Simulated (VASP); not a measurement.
**BN: gap against volume and shear**

Aim: follow the gap and pressure of BN through compression, expansion and shear. All runs use LDA. Left out of this account: 1 further run (self-consistent run: a reference on another mesh). The start is a cell from a database of measured crystal structures.

Program: VASP 6.6.1. Level of theory: LDA; plane waves and PAW (B, N). Results are calculated unless marked as measured.

## 1. The starting structure

The structure is hexagonal, space group P6_3/mmc (No. 194). Conventional cell: a = 2.504 Å, b = 2.504 Å, c = 6.661 Å, α = 90.00°, β = 90.00°, γ = 120.00°. Nearest to B lie 3 N at 1.45 Å. Nearest to N lie 3 B at 1.45 Å. Farther neighbours and most contacts between anions are not listed.

Structure file:

```
B N
1.0
     2.50399    0.00000    0.00000
    -1.25199    2.16852    0.00000
     0.00000    0.00000    6.66120
B N
2 2
Direct
  0.33333 0.66667 0.25000
  0.66667 0.33333 0.75000
  0.33333 0.66667 0.75000
  0.66667 0.33333 0.25000
```

## 2. Bands, cell as listed

The mesh alone shows little of the dispersion and can miss band extrema, so KPOINTS_OPT adds a path through the symmetry points after the self-consistent cycle. LDA, the lowest rung, knows the local density alone.

INCAR reads:

```
SYSTEM = BN
PREC = Accurate
ENCUT = 520
EDIFF = 1E-06
NELM = 100
ISMEAR = -1
SIGMA = 0.05
LREAL = .FALSE.
ALGO = Normal
GGA = CA
NBANDS = 22
LORBIT = 11
LWAVE = .FALSE.
LCHARG = .FALSE.
KPAR = 4
```

POSCAR reads:

```
BN
1.0
    2.5039900000      0.0000000000      0.0000000000
   -1.2519950000      2.1685189508      0.0000000000
    0.0000000000      0.0000000000      6.6612000000
B N
2 2
Direct
    0.3333333333      0.6666666667      0.2500000000
    0.6666666667      0.3333333333      0.7500000000
    0.3333333333      0.6666666667      0.7500000000
    0.6666666667      0.3333333333      0.2500000000
```

KPOINTS reads:

```
Automatic mesh
0
Gamma
11 11 4
0 0 0
```

KPOINTS_OPT reads:

```
Line mode
16
Line-mode
Reciprocal
  0.00000000   0.00000000   0.00000000 GAMMA
  0.50000000   0.00000000   0.00000000 M

  0.50000000   0.00000000   0.00000000 M
  0.33333333   0.33333333   0.00000000 K

  0.33333333   0.33333333   0.00000000 K
  0.00000000   0.00000000   0.00000000 GAMMA

  0.00000000   0.00000000   0.00000000 GAMMA
  0.00000000   0.00000000   0.50000000 A

  0.00000000   0.00000000   0.50000000 A
  0.50000000   0.00000000   0.50000000 L

  0.50000000   0.00000000   0.50000000 L
  0.33333333   0.33333333   0.50000000 H

  0.33333333   0.33333333   0.50000000 H
  0.00000000   0.00000000   0.50000000 A

  0.50000000   0.00000000   0.50000000 L
  0.50000000   0.00000000   0.00000000 M

  0.33333333   0.33333333   0.00000000 K
  0.33333333   0.33333333   0.50000000 H
```

Potentials, in the order of the species: B and N (LDA family, release 64).

Run with:

```console
$ mpirun -np 4 vasp_std
```

What it wrote:

```text
[banner, memory and clock lines left out]
running    4 mpi-ranks, on    1 nodes
 distrk:  each k-point on    1 cores,    4 groups
 distr:  one band on    1 cores,    1 groups

 POSCAR found type information on POSCAR B N
 POSCAR found :  2 types and       4 ions
 LDA part: xc-table for (Slater(with rela. corr.)+CA(PZ))
 , standard interpolation
 POSCAR, INCAR and KPOINTS ok, starting setup
 FFT: planning ... GRIDC
 FFT: planning ... GRID_SOFT
 FFT: planning ... GRID
 WAVECAR not read
 entering main loop
       N       E                     dE             d eps       ncg     rms          rms(c)
DAV:   1     0.397578238290E+02    0.39758E+02   -0.75341E+03  2120   0.674E+02
DAV:   2    -0.399417272773E+02   -0.79700E+02   -0.73669E+02  2702   0.175E+02
DAV:   3    -0.425247889261E+02   -0.25831E+01   -0.25628E+01  2646   0.274E+01
DAV:   4    -0.425349868582E+02   -0.10198E-01   -0.10197E-01  2378   0.197E+00
DAV:   5    -0.425350442778E+02   -0.57420E-04   -0.57420E-04  2640   0.127E-01    0.110E+01
DAV:   6    -0.390478251449E+02    0.34872E+01   -0.29069E+00  2232   0.131E+01    0.477E+00
DAV:   7    -0.386919203685E+02    0.35590E+00   -0.36906E-01  2532   0.377E+00    0.301E+00
DAV:   8    -0.385756396517E+02    0.11628E+00   -0.19215E-01  2486   0.251E+00    0.422E-01
DAV:   9    -0.385721358311E+02    0.35038E-02   -0.80949E-03  2316   0.622E-01    0.201E-01
DAV:  10    -0.385721036719E+02    0.32159E-04   -0.71250E-04  2512   0.153E-01    0.276E-02
DAV:  11    -0.385720931718E+02    0.10500E-04   -0.29894E-05  2462   0.366E-02    0.165E-02
DAV:  12    -0.385720962410E+02   -0.30692E-05   -0.29270E-06  2442   0.970E-03    0.153E-03
DAV:  13    -0.385720962607E+02   -0.19745E-07   -0.38467E-08  1308   0.135E-03
   1 F= -.38572096E+02 E0= -.38572096E+02  d E =-.319691E-10
 Start KPOINTS_OPT (optional k-point list driver)
k-point batch [1-48\144]
       N       E                     dE             ncg
DAV:   1    -0.357985790292E+02   -0.26199E+05     2112
DAV:   2    -0.361060768088E+04   -0.35748E+04     2666
DAV:   3    -0.372494470898E+04   -0.11434E+03     2714
DAV:   4    -0.372527650681E+04   -0.33180E+00     2274
DAV:   5    -0.372527768079E+04   -0.11740E-02     2588
DAV:   6    -0.372527768770E+04   -0.69098E-05     2406
DAV:   7    -0.372527768776E+04   -0.54479E-07     2254
[...]
k-point batch [97-144\144]
       N       E                     dE             ncg
DAV:   1    -0.362706727260E+03   -0.33689E+05     2112
DAV:   2    -0.369502565698E+04   -0.33323E+04     2686
DAV:   3    -0.379757531933E+04   -0.10255E+03     2710
DAV:   4    -0.379787751342E+04   -0.30219E+00     2234
DAV:   5    -0.379787857203E+04   -0.10586E-02     2560
DAV:   6    -0.379787857769E+04   -0.56590E-05     2394
DAV:   7    -0.379787857775E+04   -0.57388E-07     2138
```

The job ended after 9.4 s (4 MPI ranks of Intel Xeon 6975P-C (Granite Rapids), shared host; peak memory 0.67 GiB; 34 s of CPU time).

The logs omit lines about the potential files and the build; timing stands in the text.

OUTCAR, selected parts (step 2):

```text
ion  position               nearest neighbor table
   1  0.333  0.667  0.250-   4 1.45   4 1.45   4 1.45
   2  0.667  0.333  0.750-   3 1.45   3 1.45   3 1.45
   3  0.333  0.667  0.750-   2 1.45   2 1.45   2 1.45
   4  0.667  0.333  0.250-   1 1.45   1 1.45   1 1.45

  LATTYP: Found a hexagonal cell.
 ALAT       =     2.5039900000
 C/A-ratio  =     2.6602342661

 Subroutine GETGRP returns: Found 24 space group operations
 (whereof 12 operations were pure point group operations)

The static configuration has the point symmetry D_3d.
 The point group associated with its full space group is D_6h.

 Found     48 irreducible k-points:

   k-points           NKPTS =     48   k-points in BZ     NKDIM =     48   number of bands    NBANDS=     22

   dimension x,y,z NGX =    20 NGY =   20 NGZ =   50
   dimension x,y,z NGXF=    40 NGYF=   40 NGZF=  100

   ENCUT  =  520.0 eV  38.22 Ry    6.18 a.u.   4.66  4.66 12.39*2*pi/ulx,y,z

   NELECT =      16.0000    total number of electrons

 k-points in reciprocal lattice and weights: Automatic mesh
   0.00000000  0.00000000  0.00000000       0.002
   0.09090909 -0.00000000  0.00000000       0.012
   0.18181818 -0.00000000  0.00000000       0.012
   0.27272727  0.00000000  0.00000000       0.012
   0.36363636 -0.00000000  0.00000000       0.012
   0.45454545 -0.00000000  0.00000000       0.012
   0.09090909  0.09090909  0.00000000       0.012
   0.18181818  0.09090909  0.00000000       0.025
   0.27272727  0.09090909  0.00000000       0.025
[...]
0.27272727  0.27272727  0.50000000       0.012
   0.36363636  0.27272727  0.50000000       0.012

 average (electrostatic) potential at core
       1 -34.2299       2 -34.2299       3 -64.7838       4 -64.7838

 E-fermi :   3.2238

 k-point     1 :       0.0000    0.0000    0.0000
  band No.  band energies     occupation
    ...
      4      -2.0127      2.00000
      5       0.7782      2.00000
      6       0.7782      2.00000
      7       0.8148      2.00000
      8       0.8148      2.00000
      9       7.0357      0.00000
     10      12.1133      0.00000
     11      13.5501      0.00000
     12      13.5501      0.00000
     13      13.6743      0.00000
    ...

 k-point     2 :       0.0909   -0.0000    0.0000
  band No.  band energies     occupation
    ...
      4      -1.8124      2.00000
      5       0.1321      2.00000
      6       0.1637      2.00000
      7       0.4701      2.00000
      8       0.5116      2.00000
      9       7.3232      0.00000
     10      12.0206      0.00000
     11      13.3754      0.00000
     12      13.5874      0.00000
     13      14.2509      0.00000
    ...

 k-point     3 :       0.1818   -0.0000    0.0000
  band No.  band energies     occupation
    ...
      4      -1.4724      2.00000
      5      -1.4299      2.00000
      6      -1.2262      2.00000
      7      -0.2525      2.00000
      8      -0.2020      2.00000
      9       8.0758      0.00000
     10      11.5713      0.00000
     11      12.8044      0.00000
     12      12.9559      0.00000
     13      13.4947      0.00000
    ...

  Total       -1.3166419     -1.3166419     -0.1786716      0.0000000     -0.0000000      0.0000000
  in kB      -58.3216743    -58.3216743     -7.9143981      0.0000000     -0.0000000      0.0000000
  external PRESSURE =     -41.5192489 kB  Pullay stress =       0.0000000 kB

  energy-cutoff  :      520.00
  volume of cell :       36.17
      direct lattice vectors                 reciprocal lattice vectors
     2.503990000  0.000000000  0.000000000     0.399362617  0.230572115  0.000000000
    -1.251995000  2.168518951  0.000000000     0.000000000  0.461144229  0.000000000
     0.000000000  0.000000000  6.661200000     0.000000000  0.000000000  0.150123101

 POSITION                                       TOTAL-FORCE (eV/Angst)
 -----------------------------------------------------------------------------------
     -0.00000      1.44568      1.66530         0.000000     -0.000000      0.000000
      1.25200      0.72284      4.99590         0.000000      0.000000     -0.000000
     -0.00000      1.44568      4.99590         0.000000     -0.000000      0.000000
      1.25200      0.72284      1.66530        -0.000000      0.000000      0.000000
 -----------------------------------------------------------------------------------
    total drift:                               -0.000000      0.000000      0.000000

  FREE ENERGIE OF THE ION-ELECTRON SYSTEM (eV)
  ---------------------------------------------------
  free  energy   TOTEN  =       -38.5720962607 eV

  energy  without entropy=      -38.5720962607  energy(sigma->0) =      -38.57209626

 total charge
# of ion       s       p       d       tot
------------------------------------------
    1        0.740   1.437   0.000   2.176
    2        0.740   1.437   0.000   2.176
    3        1.214   2.766   0.000   3.980
    4        1.214   2.766   0.000   3.980
--------------------------------------------------
tot          3.907   8.406   0.000  12.313

[... 3 further parts left out ...]
```

At this level the cell is under a tension of 4.2 GPa, so at these settings it is away from equilibrium.

Numbers from this step:

```yaml
scf_cycles: 13
electrons: 16
bands: 22
irreducible_k_points: 48
symmetry_operations: 24
free_energy_toten: -38.57 eV
fermi_energy: 3.224 eV
pressure: -4.152 GPa
metallic: no
least_gap_on_mesh_and_path: 4.040 eV
least_direct_gap_on_mesh_and_path: 4.497 eV
valence_top_at_k: 0.3111, 0.3111, 0
conduction_bottom_at_k: 0.5, 0, 0
least_direct_gap_at_k: 0.3333, 0.3333, 0.5
```

Electronic bands along the path, in eV, zero at the valence-band top; v1 is the highest filled band, c1 the lowest empty one:

```
          point     v4     v3     v2     v1    c1    c2     c3     c4
              Γ  -1.38  -1.38  -1.35  -1.35  4.88  9.95  11.39  11.39
0.53 of the way  -4.49  -3.15  -3.10  -2.54  6.92  8.25   8.79  10.41
              M  -4.20  -4.13  -1.51  -0.48  4.04  5.47   9.42   9.90
0.53 of the way  -5.67  -5.59  -1.01  -0.18  4.33  5.27  11.20  12.04
              K  -7.09  -7.09  -0.13  -0.13  4.68  4.68  10.34  12.95
0.47 of the way  -4.24  -4.18  -3.90  -2.04  7.69  7.83   7.91  12.18
              Γ  -1.38  -1.38  -1.35  -1.35  4.88  9.95  11.39  11.39
0.47 of the way  -1.38  -1.38  -1.35  -1.35  5.50  9.18  11.40  11.40
              A  -1.36  -1.36  -1.36  -1.36  7.28  7.28  11.45  11.45
0.47 of the way  -3.98  -3.98  -2.84  -2.84  7.97  7.97  10.34  10.34
              L  -4.17  -4.17  -0.98  -0.98  4.52  4.52   9.86   9.86
0.47 of the way  -5.35  -5.35  -0.64  -0.64  4.59  4.59  11.58  11.58
              H  -7.10  -7.10  -0.04  -0.04  4.46  4.46  11.56  11.56
0.47 of the way  -4.22  -4.22  -3.04  -3.04  7.51  7.51  10.64  10.64
              A  -1.36  -1.36  -1.36  -1.36  7.28  7.28  11.45  11.45
      jump to L  -4.17  -4.17  -0.98  -0.98  4.52  4.52   9.86   9.86
0.47 of the way  -4.19  -4.15  -1.33  -0.63  4.15  5.10   9.63   9.91
              M  -4.20  -4.13  -1.51  -0.48  4.04  5.47   9.42   9.90
      jump to K  -7.09  -7.09  -0.13  -0.13  4.68  4.68  10.34  12.95
0.47 of the way  -7.09  -7.09  -0.09  -0.09  4.58  4.58  10.62  12.88
              H  -7.10  -7.10  -0.04  -0.04  4.46  4.46  11.56  11.56
```

Of the projections kept (B, N), the largest for each band there; the rest of the weight can lie on other orbitals:

```
point      v4      v3      v2      v1      c1      c2      c3      c4
    Γ  N 0.69  N 0.69  N 0.70  N 0.70  N 1.00  N 0.97  B 0.82  B 0.82
    M  N 0.59  N 0.59  N 0.82  N 0.92  B 0.99  B 0.72  B 0.52  B 0.71
    K  B 0.53  B 0.53  N 0.98  N 0.98  B 0.94  B 0.94       -  N 0.80
    Γ  N 0.69  N 0.69  N 0.70  N 0.70  N 1.00  N 0.97  B 0.82  B 0.82
    A  N 0.69  N 0.69  N 0.69  N 0.69  N 0.97  N 0.97  B 0.82  B 0.82
    L  N 0.59  N 0.59  N 0.87  N 0.87  B 0.85  B 0.85  B 0.66  B 0.66
```

The electronic bands as a text plot (rows in eV, shown from -8.0 to 9.8 only):

```
    9.5 |  ++   +++         +++  +       +                  ++
    8.7 |    +            + +     +
    8.0 |    +++           +          +++             +++
    7.2 |    +++          +        +++               +   ++
    6.5 |                   +            +          +
    5.7 |  ++  +++++    ++   +    +       +
    5.0 |++         +++++     ++++         +      ++        +++
    4.3 |       ++++++++                    ++++++         +++ ++
    3.5 |
    2.8 |
    2.0 |
    1.3 |
    0.5 |
   -0.2 |        ********                      ****          ****
   -0.9 |       *  ***   *                 ****    *       **
   -1.7 |***   ****     ****  ********    *         *    **  *
   -2.4 | *****              **      **  *           *  **
   -3.2 |   ****          * **        ***             ***
   -3.9 |**** *****        * ****      ******         **   ***
   -4.7 |    *    **      * *    **   **     *       * **
   -5.4 |   **      *    *   *     ***  *     *     * *  **
   -6.1 |***  *      *  ****  *****            *   * *
   -6.9 |             **                 *      *** *         ***
   -7.6 |      *      ****                       * *          ***
         Γ       M    K         Γ  A        L    H        A|LM|KH
```

The gap is 4.04 eV, indirect.

[end of part 1 of 4]

[Lines on the potential files, build, host, timing and source positions are cut from VASP's logs without a mark.]

[Logs are printed without paths, hosts, clocks, repeated set-up lines and the standing remarks that a program may print on its own settings, such as how far it seeks lower states.]

[Hosts, paths, dates, database ids (printed as entryN), source tags and the programs' standing remarks are cut or masked in the printed files.]

[A measured line is paired with the nearest computed mode of its activity, which favours agreement.]

[In band tables of VASP the shares of atoms and orbitals are scaled to a sum of 1 inside the atoms' spheres.]
